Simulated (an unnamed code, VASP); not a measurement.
# Cross-check of Mn3Sn between VASP and the unnamed code, part 2 of 2

Aim: how closely do two programs agree when they are given the same cell, functional and k mesh? The cell is taken from a series of runs on this material, whose earlier steps may have relaxed, scaled, displaced or heated it; both programs get it as it stands.

VASP 6.6.1 and the unnamed code.

So far: The starting structure; the unnamed code: single point, PBE.

In doubt: warnings of the run leave room for a lower electronic state (steps 2, 5), so energies may not be the lowest and differences between runs may mislead.

## (3) VASP: single point, PBE

Level of this step: PBE, spin-polarised from a ferromagnetic start; plane waves and PAW (Sn_d, Mn_pv) (VASP).

The same cell, functional, mesh and smearing now go to VASP, with its own data sets.

Lines of VASP's logs that name or quote its potential files are left out.

Contents of INCAR:

```
SYSTEM = Mn3Sn
PREC = Accurate
ENCUT = 400
EDIFF = 1E-06
NELM = 200
ISMEAR = -1
SIGMA = 0.05
LREAL = .FALSE.
ALGO = Normal
GGA = PE
NBANDS = 80
ISPIN = 2
MAGMOM = -0.13 -0.13 3.17 3.17 3.17 3.17 3.17 3.17
LASPH = .TRUE.
LMAXMIX = 4
LORBIT = 11
LWAVE = .FALSE.
LCHARG = .FALSE.
ISIF = 2
GGA_COMPAT = .FALSE.
KPAR = 2
```

Contents of POSCAR:

```
Mn3Sn
1.0
    5.6700000000      0.0000000000      0.0000000000
   -2.8350000000      4.9103640395      0.0000000000
    0.0000000000      0.0000000000      4.5300000000
Sn Mn
2 6
Direct
    0.6666666666      0.3333333332      0.7500000000
    0.3333333332      0.6666666666      0.2500000000
    0.6659999998      0.8329999998      0.7500000000
    0.8329999998      0.1669999999      0.2500000000
    0.1669999999      0.3340000000      0.7500000000
    0.3340000000      0.1669999999      0.2500000000
    0.1669999999      0.8329999998      0.7500000000
    0.8329999998      0.6659999998      0.2500000000
```

Contents of KPOINTS:

```
Automatic mesh
0
Gamma
5 5 5
0 0 0
```

PAW data sets: Sn_d and Mn_pv (PBE family, release 64).

The run is started by

```console
mpirun -np 2 vasp_std
```

Numbers of over 12 decimals in the logs are rounded to 6 here.

The log of the run:

```text
[banner, memory and clock lines left out]
running    2 mpi-ranks, on    1 nodes
 distrk:  each k-point on    1 cores,    2 groups
 distr:  one band on    1 cores,    1 groups

 POSCAR found type information on POSCAR SnMn
 POSCAR found :  2 types and       8 ions
 LDA part: xc-table for (Slater+PW92), standard interpolation
 POSCAR, INCAR and KPOINTS ok, starting setup
 FFT: planning ... GRIDC
 FFT: planning ... GRID_SOFT
 FFT: planning ... GRID
 WAVECAR not read
 entering main loop
       N       E                     dE             d eps       ncg     rms          rms(c)
DAV:   1     0.128820848996E+04    0.12882E+04   -0.46428E+04  5088   0.172E+03
DAV:   2     0.104309591351E+03   -0.11839E+04   -0.11201E+04  4800   0.538E+02
DAV:   3    -0.570854547529E+02   -0.16140E+03   -0.15063E+03  4960   0.184E+02
DAV:   4    -0.652266623937E+02   -0.81412E+01   -0.80877E+01  5280   0.442E+01
DAV:   5    -0.654105371871E+02   -0.18387E+00   -0.18385E+00  5504   0.722E+00    0.248E+01
DAV:   6    -0.617521000211E+02    0.36584E+01   -0.43007E+01  5144   0.404E+01    0.224E+01
DAV:   7    -0.599556469006E+02    0.17965E+01   -0.81889E+00  5176   0.188E+01    0.731E+00
DAV:   8    -0.600720899317E+02   -0.11644E+00   -0.34861E-01  5280   0.245E+00    0.425E+00
DAV:   9    -0.600474853714E+02    0.24605E-01   -0.95925E-02  5648   0.151E+00    0.208E+00
DAV:  10    -0.600717120882E+02   -0.24227E-01   -0.26664E-02  5184   0.887E-01    0.108E+00
DAV:  11    -0.600759085309E+02   -0.41964E-02   -0.68451E-03  5680   0.421E-01    0.254E-01
DAV:  12    -0.600761463914E+02   -0.23786E-03   -0.84429E-04  5376   0.121E-01    0.107E-01
DAV:  13    -0.600761632728E+02   -0.16881E-04   -0.44505E-05  5520   0.361E-02    0.410E-02
DAV:  14    -0.600761681671E+02   -0.48943E-05   -0.11416E-05  4752   0.198E-02    0.181E-02
DAV:  15    -0.600761661903E+02    0.19768E-05   -0.13449E-06  3896   0.611E-03    0.539E-03
DAV:  16    -0.600761654050E+02    0.78525E-06   -0.25055E-07  2936   0.291E-03
   1 F= -.60076165E+02 E0= -.60055935E+02  d E =-.404611E-01  mag=    19.0254
```

OUTCAR, selected parts (step 3):

```text
ion  position               nearest neighbor table
   1  0.667  0.333  0.750-   4 2.79   4 2.79   6 2.79   6 2.79   8 2.79   8 2.79   5 2.84   7 2.84
                             3 2.84   3 2.84   7 2.84   5 2.84
   2  0.333  0.667  0.250-   7 2.79   7 2.79   3 2.79   3 2.79   5 2.79   5 2.79   6 2.84   4 2.84
                             8 2.84   8 2.84   4 2.84   6 2.84
   3  0.666  0.833  0.750-   2 2.79   2 2.79   8 2.80   8 2.80   4 2.80   4 2.80   5 2.83   7 2.83
                             1 2.84   1 2.84   7 2.84   5 2.84
   4  0.833  0.167  0.250-   1 2.79   1 2.79   5 2.80   5 2.80   3 2.80   3 2.80   6 2.83   8 2.83
                             2 2.84   2 2.84   8 2.84   6 2.84
   5  0.167  0.334  0.750-   2 2.79   2 2.79   4 2.80   4 2.80   6 2.80   6 2.80   7 2.83   3 2.83
                             1 2.84   1 2.84   3 2.84   7 2.84
   6  0.334  0.167  0.250-   1 2.79   1 2.79   7 2.80   7 2.80   5 2.80   5 2.80   4 2.83   8 2.83
                             2 2.84   2 2.84   8 2.84   4 2.84
   7  0.167  0.833  0.750-   2 2.79   2 2.79   8 2.80   8 2.80   6 2.80   6 2.80   5 2.83   3 2.83
                             1 2.84   1 2.84   3 2.84   5 2.84
   8  0.833  0.666  0.250-   1 2.79   1 2.79   3 2.80   3 2.80   7 2.80   7 2.80   6 2.83   4 2.83
                             2 2.84   2 2.84   4 2.84   6 2.84

  LATTYP: Found a hexagonal cell.
 ALAT       =     5.6700000000
 C/A-ratio  =     0.7989417989

 Subroutine GETGRP returns: Found 24 space group operations
 (whereof 12 operations were pure point group operations)

The static configuration has the point symmetry D_3d.
 The point group associated with its full space group is D_6h.

 Found     15 irreducible k-points:

   k-points           NKPTS =     15   k-points in BZ     NKDIM =     15   number of bands    NBANDS=     80

   dimension x,y,z NGX =    40 NGY =   40 NGZ =   30
   dimension x,y,z NGXF=    80 NGYF=   80 NGZF=   60

   ENCUT  =  400.0 eV  29.40 Ry    5.42 a.u.   9.25  9.25  7.39*2*pi/ulx,y,z

   NELECT =     106.0000    total number of electrons

 k-points in reciprocal lattice and weights: Automatic mesh
   0.00000000  0.00000000  0.00000000       0.008
   0.20000000  0.00000000  0.00000000       0.048
   0.40000000  0.00000000  0.00000000       0.048
   0.20000000  0.20000000  0.00000000       0.048
   0.40000000  0.20000000  0.00000000       0.048
   0.00000000  0.00000000  0.20000000       0.016
   0.20000000  0.00000000  0.20000000       0.096
   0.40000000  0.00000000  0.20000000       0.096
   0.20000000  0.20000000  0.20000000       0.096
[...]
0.20000000  0.20000000  0.40000000       0.096
   0.40000000  0.20000000  0.40000000       0.096

 average (electrostatic) potential at core
       1 -97.8597       2 -97.8597       3 -65.3861       4 -65.3861       5 -65.3861
       6 -65.3861       7 -65.3861       8 -65.3861

 E-fermi :   8.9486

 spin component 1
 k-point     1 :       0.0000    0.0000    0.0000
  band No.  band energies     occupation
    ...
     58       8.1616      1.00000
     59       8.4746      0.99992
     60       8.4879      0.99990
     61       8.6179      0.99866
     62       8.6253      0.99844
     63       9.1235      0.02936
     64       9.1235      0.02936
     65       9.9052      0.00000
     66       9.9052      0.00000
     67      11.1507      0.00000
    ...

 k-point     2 :       0.2000    0.0000    0.0000
  band No.  band energies     occupation
    ...
     58       8.2324      1.00000
     59       8.3988      0.99998
     60       8.4362      0.99996
     61       8.4779      0.99992
     62       8.4928      0.99989
     63       9.0929      0.05279
     64       9.7061      0.00000
     65      10.3535      0.00000
     66      11.0409      0.00000
     67      11.2797      0.00000
    ...

 k-point     3 :       0.4000    0.0000    0.0000
  band No.  band energies     occupation
    ...
     57       7.8343      1.00000
     58       7.9200      1.00000
     59       8.0238      1.00000
     60       8.3827      0.99999
     61       8.4742      0.99992
     62       9.1280      0.02689
     63       9.7237      0.00000
     64      10.5396      0.00000
     65      11.1300      0.00000
     66      11.1799      0.00000
    ...

 k-point     4 :       0.2000    0.2000    0.0000
  band No.  band energies     occupation
    ...
     57       7.8167      1.00000
     58       7.9298      1.00000
     59       8.2508      1.00000
     60       8.3549      0.99999
     61       8.3899      0.99999
     62       9.3737      0.00020
     63       9.4361      0.00006
     64       9.7619      0.00000
     65      11.1482      0.00000
     66      11.3139      0.00000
    ...

 k-point     5 :       0.4000    0.2000    0.0000
  band No.  band energies     occupation
    ...
     57       7.7717      1.00000
     58       7.8770      1.00000
     59       8.0133      1.00000
     60       8.3194      1.00000
     61       8.3646      0.99999
     62       9.5518      0.00001
     63      10.4179      0.00000
     64      10.6602      0.00000
     65      10.7021      0.00000
     66      10.7152      0.00000
    ...

 k-point     6 :       0.0000    0.0000    0.2000
  band No.  band energies     occupation
    ...
     60       8.5186      0.99982
     61       8.5871      0.99928
     62       8.6079      0.99890
     63       8.8729      0.81963
     64       8.8729      0.81963
     65       9.6796      0.00000
     66       9.6796      0.00000
     67      11.2399      0.00000
     68      12.3849      0.00000
     69      13.3850      0.00000
    ...

  Total       -3.5835050     -3.5835050     -1.7062802      0.0000000      0.0000000      0.0000000
  in kB      -45.5222422    -45.5222422    -21.6753431      0.0000000      0.0000000      0.0000000
  external PRESSURE =     -37.5732758 kB  Pullay stress =       0.0000000 kB

  energy-cutoff  :      400.00
  volume of cell :      126.12
      direct lattice vectors                 reciprocal lattice vectors
     5.670000000  0.000000000  0.000000000     0.176366843  0.101825444  0.000000000
    -2.835000000  4.910364040  0.000000000     0.000000000  0.203650889  0.000000000
     0.000000000  0.000000000  4.530000000     0.000000000  0.000000000  0.220750552

 POSITION                                       TOTAL-FORCE (eV/Angst)
 -----------------------------------------------------------------------------------
      2.83500      1.63679      3.39750        -0.000000      0.000000     -0.000000
     -0.00000      3.27358      1.13250        -0.000000      0.000000      0.000000
      1.41466      4.09033      3.39750         0.364643      0.210527     -0.000000
      4.24966      0.82003      1.13250         0.364643     -0.210527      0.000000
     -0.00000      1.64006      3.39750        -0.000000     -0.421053      0.000000
      1.42034      0.82003      1.13250        -0.364643     -0.210527      0.000000
     -1.41467      4.09033      3.39750        -0.364643      0.210527     -0.000000
      2.83500      3.27030      1.13250        -0.000000      0.421053     -0.000000
 -----------------------------------------------------------------------------------
    total drift:                                0.000002      0.000003      0.000000

  FREE ENERGIE OF THE ION-ELECTRON SYSTEM (eV)
  ---------------------------------------------------
  free  energy   TOTEN  =       -60.0761654050 eV

  energy  without entropy=      -60.0357042638  energy(sigma->0) =      -60.05593483

 total charge
# of ion       s       p       d       tot
------------------------------------------
    1        1.086   1.338  10.053  12.477
    2        1.086   1.338  10.053  12.477
    3        0.294   6.225   5.057  11.576
    4        0.294   6.225   5.057  11.576
    5        0.294   6.225   5.057  11.576
    6        0.294   6.225   5.057  11.576
    7        0.294   6.225   5.057  11.576
    8        0.294   6.225   5.057  11.576
--------------------------------------------------
tot          3.934  40.029  50.446  94.409

 magnetization (x)
# of ion       s       p       d       tot
------------------------------------------
    1       -0.031  -0.175   0.013  -0.193
    2       -0.031  -0.175   0.013  -0.193
    3        0.005   0.012   3.129   3.146
    4        0.005   0.012   3.129   3.146
    5        0.005   0.012   3.129   3.146
    6        0.005   0.012   3.129   3.146
    7        0.005   0.012   3.129   3.146
    8        0.005   0.012   3.129   3.146
--------------------------------------------------
tot         -0.032  -0.279  18.802  18.491

[... 6 further parts left out ...]
```

The k-mesh is coarse for a metal.

The run ends at a pressure of -3.76 GPa, with forces up to 0.42 eV/Å.

## (4) Differences

Known differences besides the potentials themselves: VASP starts from the moments at which the unnamed code ended; the data sets hold 118 valence electrons in the unnamed code (on its default PAW (the set named soft_2) files) and 106 in VASP; the cutoff is 420 eV in the unnamed code and 400 eV in VASP; site moments are counted in spheres of each program's own size. Total energies have different zeros and are not compared.

Compared:

```
          quantity  unnamed  VASP  difference
 total moment (μB)   19.00  19.03       -0.03
moment on Mn4 (μB)    3.17   3.15       +0.02
moment on Mn3 (μB)    3.17   3.15       +0.02
moment on Mn6 (μB)    3.17   3.15       +0.02
moment on Mn5 (μB)    3.17   3.15       +0.02
moment on Mn7 (μB)    3.17   3.15       +0.02
moment on Mn8 (μB)    3.17   3.15       +0.02
moment on Sn1 (μB)   -0.13  -0.19       +0.06
moment on Sn2 (μB)   -0.13  -0.19       +0.06
```

## (5) the unnamed code: single point, LDA

With cell and atoms fixed, the geometry can't cause a difference; cores, projectors, grids and the points listed under the comparison can.

The cell is taken from a series of runs on this material, whose earlier steps may have relaxed, scaled, displaced or heated it; both programs get it as it stands.

Contents of input.yaml:

```yaml
crystal:
  lattice:
    - [5.67, 0.0, 0.0]
    - [-2.835, 4.9103640395, 0.0]
    - [0.0, 0.0, 4.53]
  atoms:
    - { symbol: Sn, position: [0.6666666667, 0.3333333333, 0.75] }
    - { symbol: Sn, position: [0.3333333333, 0.6666666667, 0.25] }
    - { symbol: Mn, position: [0.6659999999, 0.833, 0.75], spin: 4.0 }
    - { symbol: Mn, position: [0.833, 0.1670000001, 0.25], spin: 4.0 }
    - { symbol: Mn, position: [0.1670000001, 0.3340000001, 0.75], spin: 4.0 }
    - { symbol: Mn, position: [0.3340000001, 0.1670000001, 0.25], spin: 4.0 }
    - { symbol: Mn, position: [0.1670000001, 0.833, 0.75], spin: 4.0 }
    - { symbol: Mn, position: [0.833, 0.6659999999, 0.25], spin: 4.0 }
magnetization:
  spin_polarized: true
kpoints:
  mp_grid: { grid: [5, 5, 5] }
scf:
  occupations: { method: fermi_dirac, width: 0.05 }
hamiltonian:
  xc: lda
  pseudopotentials: { kind: paw }
output:
  optics:
    e_range: [0, 14]
    de: 0.05
    sigma: 0.15
    drude_damping: 0.03
    nscf_kmesh: { grid: [6, 6, 5] }
    bands: { spectra_wanted_up_to: 14 }
```

The run is started by

```console
dft run input.yaml --threads 4 --pin off --max-ram 8192MiB --backend cpu --events-out ev --progress --plain --runs-dir out
```

The log of the run:

```text
[...]
Crystal: 8 atoms, lattice volume = 126.123 Å³
Basis set: ecut = 420 eV, 2451 PW (Γ)
Bands: 86, of which v1, the nominal top of the filled ones, is band 59 counted from 1 (58 counted from 0)
Symmetry: 24 space group operations
[...]
k-points: 15 of 125
[...]
Starting moments: Σ|m| = 24 μB on 6 of 8 sites
[...]
k-point 0 ↑: bands = [... 55 lower, 13.4237, 13.4237, 13.5352, 13.5352, 13.7672, 13.7672, 13.7836, 13.7836, ... 23 higher]
  k-point 1 ↑: bands = [... 55 lower, 13.4057, 13.4057, 13.4136, 13.4136, 13.7464, 13.7464, 13.7694, 13.7694, ... 23 higher]
  k-point 2 ↑: bands = [... 55 lower, 13.2991, 13.2991, 13.3245, 13.3245, 13.6555, 13.7136, 13.7136, 13.8018, ... 23 higher]
  k-point 14 ↓: bands = [... 55 lower, 15.6977, 15.7628, 15.7708, 15.9281, 16.0853, 16.1982, 16.3182, 16.5433, ... 23 higher]
[key lines of the parts left out:]
SCF converged after 15 iterations
Magnetization: 18.5663 μB (68.2832 up, 49.7168 down)
Free energy (F): -34802.801647 eV
Fermi energy:    14.717062 eV
```

It took 88 min on 4 threads of Intel Xeon at 2.50GHz (Skylake/Cascade Lake), shared host; peak memory 3.1 GiB.

## (6) VASP: single point, LDA

The same cell, functional (in two slightly different forms), mesh and smearing now go to VASP, with its own data sets.

Changes to INCAR since step 3:

```diff
@@ -9,6 +9,6 @@
 ALGO = Normal
-GGA = PE
+GGA = PW92
 NBANDS = 80
 ISPIN = 2
-MAGMOM = -0.13 -0.13 3.17 3.17 3.17 3.17 3.17 3.17
+MAGMOM = -0.1 -0.1 3.06 3.06 3.06 3.06 3.06 3.06
 LASPH = .TRUE.
```

POSCAR is that of step 3.

KPOINTS is that of step 3.

The projector-augmented-wave data sets are Sn_d and Mn_pv (LDA family, release 64).

The run is started by

```console
mpirun -np 2 vasp_std
```

The log of the run:

```text
[banner, memory and clock lines left out]
running    2 mpi-ranks, on    1 nodes
[...]
|                                                                             |
|               ----> ADVICE to this user running VASP <----                  |
|                                                                             |
|     You enforced a specific xc type in the INCAR file but a different       |
|     [... a line on the potential file left out ...]
|     I HOPE YOU KNOW WHAT YOU ARE DOING!                                     |
|                                                                             |

 LDA part: xc-table for (Slater(with rela. corr.)+PW92), standard interpolation
 POSCAR, INCAR and KPOINTS ok, starting setup
[...]
entering main loop
       N       E                     dE             d eps       ncg     rms          rms(c)
DAV:   1     0.128915590453E+04    0.12892E+04   -0.46322E+04  5080   0.172E+03
DAV:   2     0.995836394250E+02   -0.11896E+04   -0.11272E+04  4800   0.539E+02
DAV:   3    -0.635957939566E+02   -0.16318E+03   -0.15239E+03  4960   0.186E+02
DAV:   4    -0.719074447948E+02   -0.83117E+01   -0.82567E+01  5256   0.447E+01
[...]
DAV:  13    -0.657428287701E+02    0.19020E-06   -0.29229E-05  5696   0.259E-02    0.331E-02
DAV:  14    -0.657428315744E+02   -0.28043E-05   -0.39437E-06  4512   0.139E-02    0.200E-02
DAV:  15    -0.657428319845E+02   -0.41003E-06   -0.95400E-07  3328   0.581E-03
   1 F= -.65742832E+02 E0= -.65716051E+02  d E =-.535615E-01  mag=    18.5672
```

Parts of OUTCAR (step 6):

```text
  Total      -12.3421680    -12.3421680    -10.8772646     -0.0000000      0.0000000     -0.0000000
  in kB     -156.7859295   -156.7859295   -138.1768622     -0.0000000      0.0000000     -0.0000000
  external PRESSURE =    -150.5829070 kB  Pullay stress =       0.0000000 kB

 POSITION                                       TOTAL-FORCE (eV/Angst)
 -----------------------------------------------------------------------------------
      2.83500      1.63679      3.39750         0.000000      0.000000     -0.000000
     -0.00000      3.27358      1.13250        -0.000000      0.000000     -0.000000
      1.41466      4.09033      3.39750         0.375207      0.216626     -0.000000
      4.24966      0.82003      1.13250         0.375207     -0.216626      0.000000
     -0.00000      1.64006      3.39750         0.000000     -0.433252      0.000000
      1.42034      0.82003      1.13250        -0.375207     -0.216626      0.000000
     -1.41467      4.09033      3.39750        -0.375207      0.216626     -0.000000
      2.83500      3.27030      1.13250         0.000000      0.433252     -0.000000
 -----------------------------------------------------------------------------------
    total drift:                                0.000002      0.000003      0.000000

  FREE ENERGIE OF THE ION-ELECTRON SYSTEM (eV)
  ---------------------------------------------------
  free  energy   TOTEN  =       -65.7428319845 eV

  energy  without entropy=      -65.6892704797  energy(sigma->0) =      -65.71605123

 magnetization (x)
# of ion       s       p       d       tot
------------------------------------------
    1       -0.025  -0.145   0.017  -0.153
    2       -0.025  -0.145   0.017  -0.153
    3        0.002   0.013   3.013   3.028
    4        0.002   0.013   3.013   3.028
    5        0.002   0.013   3.013   3.028
    6        0.002   0.013   3.013   3.028
    7        0.002   0.013   3.013   3.028
    8        0.002   0.013   3.013   3.028
--------------------------------------------------
tot         -0.038  -0.214  18.112  17.860

[... 2 parts as in an earlier step ...]

[... 1 further part left out ...]
[key lines of the parts left out:]
E-fermi :   8.6384
```

The run ends at a pressure of -15.06 GPa, with forces up to 0.43 eV/Å.

## (7) Comparison

What differs besides the data sets and the points named for the pairs above, as far as they apply: the data sets hold 118 valence electrons in the unnamed code (on its default PAW (the set named soft_2) files) and 106 in VASP; VASP's log shows a relativistic correction to its local exchange, the unnamed code's none. Total energies have different zeros and are not compared.

Both answers:

```
          quantity  unnamed  VASP  difference
 total moment (μB)   18.57  18.57        0.00
moment on Mn4 (μB)    3.06   3.03       +0.03
moment on Mn3 (μB)    3.06   3.03       +0.03
moment on Mn6 (μB)    3.06   3.03       +0.03
moment on Mn5 (μB)    3.06   3.03       +0.03
moment on Mn7 (μB)    3.06   3.03       +0.03
moment on Mn8 (μB)    3.06   3.03       +0.03
moment on Sn1 (μB)   -0.10  -0.15       +0.05
moment on Sn2 (μB)   -0.10  -0.15       +0.05
```

## (8) What came out

```yaml
difference_in_total_moment_single_point_pbe: -0.029 μB
difference_in_total_moment_single_point_lda: -8.5e-4 μB
```

In words: The difference in total moment is -0.029 μB (single point, PBE). The data sets hold unlike numbers of valence electrons (118 in the unnamed code and 106 in VASP), so part of the differences may come from the potentials. How closely two codes agree says nothing of how well the functional describes the real material.

[Lines on the potential files, build, host, timing and source positions are cut from VASP's logs without a mark.]

[Logs are printed without paths, hosts, clocks, repeated set-up lines and the standing remarks that a program may print on its own settings, such as how far it seeks lower states.]

[Hosts, paths, dates, database ids (printed as entryN), source tags and the programs' standing remarks are cut or masked in the printed files.]

[VASP runs that did not converge can be left out without a line of their own.]
